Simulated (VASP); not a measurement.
Hf4Cu, 5 atoms in the cell. The cell holds a slab with vacuum, 5 atoms: a = 3.181 Å, b = 3.181 Å, c = 22.688 Å, α = 90.00°, β = 90.00°, γ = 90.00°.  The cell isn't the ideal one: (0 0 1) slab, atoms relaxed.

| Item | Value |
| --- | --- |
| Program | VASP 6.6.1 |
| Task | single point |
| Functional | PBE |
| Potentials or basis | VASP PAW PBE potentials, release 64 (Hf_pv, Cu) |
| Cutoff | 520 eV |
| k mesh | 11 × 11 × 1 |
| Occupations | gaussian, width 0.1 eV |
| Spin | no spin polarisation |
| Dipole correction | yes |
| Further INCAR settings | ALGO = Fast; EDIFF = 1e-06; NBANDS = 34 |

Potentials or basis: VASP PAW PBE potentials, release 64 (Hf_pv, Cu).

Run with:

```sh
$ cat potpaw_PBE.64/Hf_pv/POTCAR potpaw_PBE.64/Cu/POTCAR > POTCAR
$ mpirun -np 1 vasp_std > vasp.out
```

Hardware: 1 thread of Intel(R) Xeon(R) 6975P-C (Granite Rapids), with other jobs on the host.

**Question.** Estimate the wall time of this run.

**Answer.** Run time: 3.8 min on 1 thread of Intel(R) Xeon(R) 6975P-C (Granite Rapids), with other jobs on the host, peak memory 0.4 GiB. Counts: scf iterations 40, k points 21.
